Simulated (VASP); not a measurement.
# Y3SiS2 (Immm) in VASP: single point with r2SCAN

Aim: the single point of Y3SiS2 with r2SCAN.

Program: VASP 6.6.1. These are calculated values, not measurements. Logs are shortened: lines on timing, memory, paths and dates and some standing lists are left out, and cuts for length are marked.

## 1. The cell of the first run

It takes space group Immm (No. 71, orthorhombic). The conventional cell has a = 4.006 Å, b = 5.634 Å, c = 12.011 Å, α = 90.00°, β = 90.00°, γ = 90.00°. Within 3.7 Å of Y (site symmetry mm2) lie 2 Si at 2.81 Å and 4 S at 2.82 to 2.85 Å. Within 3.7 Å of Y (site symmetry mmm) lie 2 Si at 2.82 Å and 4 S at 2.84 Å. Si (site symmetry mmm) has 6 Y at 2.81 to 2.82 Å within 3.7 Å. S (site symmetry mm2) has 6 Y at 2.82 to 2.85 Å within 3.7 Å.

## 2. Single point, r2SCAN

Input file POSCAR:

```
Y3SiS2
1.0
   -2.0029407600      2.8171030400      6.0057144000
    2.0029407600     -2.8171030400      6.0057144000
    2.0029407600      2.8171030400     -6.0057144000
Y Si S
3 1 2
Direct
    0.8357853800      0.3357853800      0.5000000000
    0.5000000000      0.0000000000      0.5000000000
    0.1642146200      0.6642146200      0.5000000000
    0.0000000000      0.0000000000      0.0000000000
    0.6674342500      0.6674342500      0.0000000000
    0.3325657500      0.3325657500      0.0000000000
```

Input file INCAR.step1:

```
ALGO = Normal
EDIFF = 1E-4
ENCUT = 520
GGA = PE
ISMEAR = 0
LASPH = True
LCHARG = False
LREAL = False
LWAVE = True
NBANDS = 34
NELM = 80
PREC = Accurate
SIGMA = 0.1
```

Input file INCAR.step2:

```
ALGO = Normal
EDIFF = 1E-7
ENCUT = 520
ISIF = 2
ISMEAR = 0
ISTART = 1
LASPH = True
LCHARG = False
LMIXTAU = True
LREAL = False
LWAVE = False
METAGGA = R2SCAN
NBANDS = 34
NELM = 80
PREC = Accurate
SIGMA = 0.1
```

Input file KPOINTS:

```
k-points
0
Gamma
  6 6 6
```

Potentials or basis: VASP PAW PBE potentials, release 64 (Y_sv, Si, S).

Launch:

```sh
> cat potpaw_PBE.64/Y_sv/POTCAR potpaw_PBE.64/Si/POTCAR potpaw_PBE.64/S/POTCAR > POTCAR
> cp INCAR.step1 INCAR
> mpirun -np 1 vasp_std > vasp.out
> cp INCAR.step2 INCAR
> mpirun -np 1 vasp_std > vasp.out
```

OUTCAR:

```text
EDIFF = 1E-7
   ENCUT = 520
   ISIF = 2
   ISMEAR = 0
   ISTART = 1
   LASPH = True
   LREAL = False
   METAGGA = R2SCAN
   NELM = 80
   PREC = Accurate

 ion  position               nearest neighbor table
   1  0.836  0.336  0.500-   4 2.81   4 2.81   6 2.82   6 2.82   5 2.85   5 2.85   3 3.94   2 3.98
                             2 3.98   2 3.98   2 3.98   3 4.02   3 4.02   3 4.02   3 4.02   2 4.03
   2  0.500  0.000  0.500-   4 2.82   4 2.82   6 2.84   5 2.84   6 2.84   5 2.84   3 3.98   3 3.98
                             3 3.98   1 3.98   1 3.98   1 3.98   3 3.98   1 3.98   3 4.03   1 4.03
   3  0.164  0.664  0.500-   4 2.81   4 2.81   5 2.82   5 2.82   6 2.85   6 2.85   1 3.94   2 3.98
                             2 3.98   2 3.98   2 3.98   1 4.02   1 4.02   1 4.02   1 4.02   2 4.03
   4  0.000  0.000  0.000-   1 2.81   3 2.81   3 2.81   1 2.81   2 2.82   2 2.82
   5  0.667  0.667  0.000-   3 2.82   3 2.82   2 2.84   2 2.84   1 2.85   1 2.85
   6  0.333  0.333  0.000-   1 2.82   1 2.82   2 2.84   2 2.84   3 2.85   3 2.85

  LATTYP: Found a body centered orthorhombic cell.
 ALAT       =     4.0058815200
 B/A-ratio  =     1.4064834549
 C/A-ratio  =     2.9984483415

  Lattice vectors:

 A1 = (  -2.0029407600,   2.8171030400,   6.0057144000)
 A2 = (   2.0029407600,  -2.8171030400,   6.0057144000)
 A3 = (   2.0029407600,   2.8171030400,  -6.0057144000)

Analysis of symmetry for initial positions (statically):
=====================================================================
 Subroutine PRICEL returns:
 Original cell was already a primitive cell.

 Routine SETGRP: Setting up the symmetry group for a
 body centered orthorhombic supercell.

 Subroutine GETGRP returns: Found  8 space group operations
 (whereof  8 operations were pure point group operations)
 out of a pool of  8 trial point group operations.

The static configuration has the point symmetry D_2h.

Analysis of symmetry for dynamics (positions and initial velocities):
=====================================================================
 Subroutine PRICEL returns:
 Original cell was already a primitive cell.

 Routine SETGRP: Setting up the symmetry group for a
 body centered orthorhombic supercell.

 Subroutine GETGRP returns: Found  8 space group operations
 (whereof  8 operations were pure point group operations)
 out of a pool of  8 trial point group operations.

The dynamic configuration has the point symmetry D_2h.

 Subroutine INISYM returns: Found  8 space group operations
 (whereof  8 operations are pure point group operations),
 and found     1 'primitive' translations

----------------------------------------------------------------------------------------

                                     Primitive cell

  volume of cell :     135.5487

  direct lattice vectors                    reciprocal lattice vectors
    -2.002940760  2.817103040  6.005714400     0.000000000  0.177487296  0.083254042
     2.002940760 -2.817103040  6.005714400     0.249632945  0.000000000  0.083254042
     2.002940760  2.817103040 -6.005714400     0.249632945  0.177487296  0.000000000

  length of vectors
     6.929390066  6.929390066  6.929390066     0.196043300  0.263149848  0.306297808

  position of ions in fractional coordinates (direct lattice)
     0.835785380  0.335785380  0.500000000
     0.500000000  0.000000000  0.500000000
     0.164214620  0.664214620  0.500000000
     0.000000000  0.000000000  0.000000000
     0.667434250  0.667434250  0.000000000
     0.332565750  0.332565750  0.000000000

  ion indices of the primitive-cell ions
   primitive index   ion index
                 1           1
                 2           2
                 3           3
                 4           4
                 5           5
                 6           6

----------------------------------------------------------------------------------------

 KPOINTS: k-points

Automatic generation of k-mesh.
 Grid dimensions read from file:
 generate k-points for:    6    6    6

 Generating k-lattice:

  Cartesian coordinates                     Fractional coordinates (reciprocal lattice)
     0.000000000  0.029581216  0.013875674     0.166666667  0.000000000  0.000000000
     0.041605491  0.000000000  0.013875674    -0.000000000  0.166666667  0.000000000
     0.041605491  0.029581216  0.000000000    -0.000000000  0.000000000  0.166666667

  Length of vectors
     0.032673883  0.043858308  0.051049635

  Shift w.r.t. Gamma in fractional coordinates (k-lattice)
     0.000000000  0.000000000  0.000000000

 Subroutine IBZKPT returns following result:
 ===========================================

 Found     46 irreducible k-points:

 Following reciprocal coordinates:
            Coordinates               Weight
  0.000000  0.000000  0.000000      1.000000
  0.166667  0.000000 -0.000000      4.000000
  0.333333  0.000000 -0.000000      4.000000
  0.500000  0.000000 -0.000000      2.000000
  0.000000  0.166667 -0.000000      4.000000
  0.166667  0.166667 -0.000000      8.000000
[... 16 lines left out ...]
 -0.166667  0.166667  0.166667      2.000000
  0.166667  0.333333  0.166667      4.000000
 [... further k-points ...]
   k-points           NKPTS =     46   k-points in BZ     NKDIM =     46   number of bands    NBANDS=     34
   number of dos      NEDOS =    301   number of ions     NIONS =      6
   total plane-waves  NPLWV = 157464
   dimension x,y,z NGX =    54 NGY =   54 NGZ =   54
   dimension x,y,z NGXF=   108 NGYF=  108 NGZF=  108
   ions per type =               3   1   2
   NGX,Y,Z   is equivalent  to a cutoff of  12.96, 12.96, 12.96 a.u.
   NGXF,Y,Z  is equivalent  to a cutoff of  25.91, 25.91, 25.91 a.u.
 SYSTEM =  unknown system
   PREC   = accura    normal or accurate (medium, high low for compatibility)
   ISTART =      1    job   : 0-new  1-cont  2-samecut
   ICHARG =      0    charge: 1-file 2-atom 10-const
   ISPIN  =      1    spin polarized calculation?
   LNONCOLLINEAR =      F non collinear calculations
   LSORBIT =      F    spin-orbit coupling
   LASPH  =      T    aspherical Exc in radial PAW
   ENCUT  =  520.0 eV  38.22 Ry    6.18 a.u.  12.88 12.88 12.88*2*pi/ulx,y,z
   NELM   =     80;   NELMIN=  2; NELMDL=  0     # of ELM steps
   EDIFF  = 0.1E-06   stopping-criterion for ELM
   LREAL  =      F    real-space projection
   EDIFFG = 0.1E-05   stopping-criterion for IOM
   NSW    =      0    number of steps for IOM
   IBRION =     -1    ionic relax: 0-MD 1-quasi-New 2-CG
   NFREE  =      0    steps in history (QN), initial steepest desc. (CG)
   ISIF   =      2    stress and relaxation
   ISYM   =      2    0-nonsym 1-usesym 2-fastsym
   POTIM  = 0.5000    time-step for ionic-motion
   TEBEG  =    0.0;   TEEND  =   0.0 temperature during run
   PSTRESS=    0.0 pullay stress
   NELECT =      49.0000    total number of electrons
   NUPDOWN=      -1.0000    fix difference up-down
   EMIN   =  10.00;   EMAX   =-10.00  energy-range for DOS
   EFERMI =   0.00;   METHOD = LEGACY
   ISMEAR =     0;   SIGMA  =   0.10  broadening in eV -4-tet -1-fermi 0-gaus
   EFERMI_NEDOS =   21; number of points for ismear=-14 and -15
   IALGO  =     38    algorithm
   IMIX   =      4    mixing-type and parameters
     AMIX     =   0.40;   BMIX     =  1.00
     AMIX_MAG =   1.60;   BMIX_MAG =  1.00
  volume/ion in A,a.u.               =      22.59       152.45
  Fermi-wavevector in a.u.,A,eV,Ry     =   1.166205  2.203809 18.504398  1.360035
  Thomas-Fermi vector in A             =   2.302721
   LORBIT       =      0    0 simple, 1 ext, 2 COOP (PROOUT), +10 PAW based schemes
   METAGGA = R2SCAN    functional components
   LHFCALC =     F    Hartree Fock is set to
   AEXX    =    0.0000 exact exchange contribution
   IVDW    =     0    specifies the selected vdW correction
   LEPSILON=     F    determine dielectric tensor
   LRPA    =     F    only Hartree local field effects (RPA)
 non-spin polarized calculation
 Gauss-broadening in eV      SIGMA  =   0.10
  energy-cutoff  :      520.00
  volume of cell :      135.55
 maximum number of plane-waves:      3675
 NGX is ok and might be reduce to    54
   NGX = 25   NGY = 25   NGZ = 25

 number of electron      49.0000001 magnetization

 Free energy of the ion-electron system (eV)
  ---------------------------------------------------
  ext. energy  EPLUGINS =         0.00000000
  ---------------------------------------------------
  free energy    TOTEN  =       -97.01138700 eV

  energy without entropy =      -97.00655730  energy(sigma->0) =      -97.00897215

 E-fermi :   5.7475     XC(G=0): -10.6186

 val. band max:        5.6622201463   @ k =   0.1667  -0.1667   0.1667
 cond. band min:       5.7754333923   @ k =   0.5000  -0.3333   0.1667
 fundamental gap:      0.1132132460
 Fermi energy:         5.7474619422

 k-point     1 :       0.0000    0.0000    0.0000
  band No.  band energies     occupation
      1     -39.0253      2.00000
      2     -38.9298      2.00000
      3     -38.9155      2.00000
      4     -18.5335      2.00000
      5     -18.4346      2.00000
      6     -18.4015      2.00000
[... 26 lines left out ...]
     33       8.6635      0.00000
     34       8.8645      0.00000

 k-point     2 :       0.1667    0.0000   -0.0000
  band No.  band energies     occupation
      1     -39.0249      2.00000
      2     -38.9291      2.00000
      3     -38.9165      2.00000
      4     -18.5565      2.00000
      5     -18.4348      2.00000
      6     -18.4016      2.00000
[... 26 lines left out ...]
     33       8.7843      0.00000
     34       8.9439      0.00000

 k-point     3 :       0.3333    0.0000   -0.0000
  band No.  band energies     occupation
      1     -39.0242      2.00000
      2     -38.9272      2.00000
      3     -38.9190      2.00000
      4     -18.5848      2.00000
      5     -18.4495      2.00000
      6     -18.3993      2.00000
[... 26 lines left out ...]
     33       9.0757      0.00000
     34       9.2721      0.00000
[... 704 lines left out ...]
 k-point    23 :      -0.1667    0.1667    0.1667
  band No.  band energies     occupation
      1     -39.0198      2.00000
      2     -38.9231      2.00000
      3     -38.9139      2.00000
      4     -18.5154      2.00000
      5     -18.5016      2.00000
      6     -18.4001      2.00000
[... 26 lines left out ...]
     33       8.8702      0.00000
     34       9.0283      0.00000

 k-point    24 :       0.1667    0.3333    0.1667
  band No.  band energies     occupation
      1     -39.0178      2.00000
      2     -38.9189      2.00000
      3     -38.9153      2.00000
      4     -18.5906      2.00000
      5     -18.4849      2.00000
      6     -18.4485      2.00000
[... 26 lines left out ...]
     33       9.5069      0.00000
     34       9.6108      0.00000

 [... further k-points ...]

------------------------ aborting loop because EDIFF is reached ----------------------------------------

  FORCE on cell =-STRESS in cart. coord.  units (eV):
  Direction    XX          YY          ZZ          XY          YZ          ZX
  --------------------------------------------------------------------------------------
  -------------------------------------------------------------------------------------
  Total       -0.0475661      0.0903851     -0.0398582      0.0000000      0.0000000      0.0000000
  in kB       -0.5622286      1.0683460     -0.4711216      0.0000000      0.0000000      0.0000000
  external PRESSURE =       0.0116652 kB  Pullay stress =       0.0000000 kB

 VOLUME and BASIS-vectors are now :
 -----------------------------------------------------------------------------
  energy-cutoff  :      520.00
  volume of cell :      135.55
      direct lattice vectors                 reciprocal lattice vectors
    -2.002940760  2.817103040  6.005714400     0.000000000  0.177487296  0.083254042
     2.002940760 -2.817103040  6.005714400     0.249632945  0.000000000  0.083254042
     2.002940760  2.817103040 -6.005714400     0.249632945  0.177487296  0.000000000

 POSITION                                       TOTAL-FORCE (eV/Angst)
 -----------------------------------------------------------------------------------
      0.00000      2.81710      4.03326        -0.000000      0.000000      0.011586
      0.00000      2.81710      0.00000         0.000000     -0.000000      0.000000
      2.00294      0.00000      1.97245         0.000000      0.000000     -0.011586
      0.00000      0.00000      0.00000         0.000000     -0.000000      0.000000
      0.00000      0.00000      8.01684        -0.000000      0.000000      0.017710
      0.00000      0.00000      3.99459         0.000000     -0.000000     -0.017710
 -----------------------------------------------------------------------------------
    total drift:                               -0.000000      0.000000     -0.000000

  FREE ENERGIE OF THE ION-ELECTRON SYSTEM (eV)
  ---------------------------------------------------
  free  energy   TOTEN  =       -97.0113870010 eV

  energy  without entropy=      -97.0065573000  energy(sigma->0) =      -97.00897215
```

Wall time 30 min (1 thread of Intel Xeon Platinum 8375C at 2.90GHz (Ice Lake), shared host); peak memory 0.57 GiB.

Results:

| Quantity | Value |
| --- | --- |
| Free energy | -97.0114 eV |
| Pressure | 0.0 GPa |
| Largest force | 0.018 eV/Å |
| Band gap on the k mesh | zero (an odd number of electrons rules out a gap without spin polarisation) |

Forces on the atoms (eV/Å):
```
Y    0.000  0.000  0.012
Y    0.000  0.000  0.000
Y    0.000  0.000 -0.012
Si   0.000  0.000  0.000
S    0.000  0.000  0.018
S    0.000  0.000 -0.018
```

Levels at points of the mesh, in eV from the Fermi level:
```tsv
k point	band 21	band 22	band 23	band 24	band 25	band 26	band 27	band 28
(0.00, 0.00, 0.00)	-4.12	-1.41	-1.06	-0.30	0.55	0.56	0.60	1.00
(0.50, 0.00, 0.00)	-4.34	-2.80	-2.16	-1.12	0.11	0.30	2.39	2.48
(0.00, 0.50, 0.00)	-4.37	-2.34	-1.49	-1.46	-1.43	0.33	1.39	2.42
(0.50, 0.50, 0.00)	-4.93	-2.90	-2.29	-2.22	1.68	1.74	2.13	2.19
(0.50, 0.50, 0.50)	-4.17	-1.85	-1.61	-1.46	-0.83	1.00	1.32	1.33
```

Caveat: the PAW data sets were made with another functional, which shifts forces and pressure a little.

The gap in the log of VASP goes by the Fermi energy; the results here count the filled bands.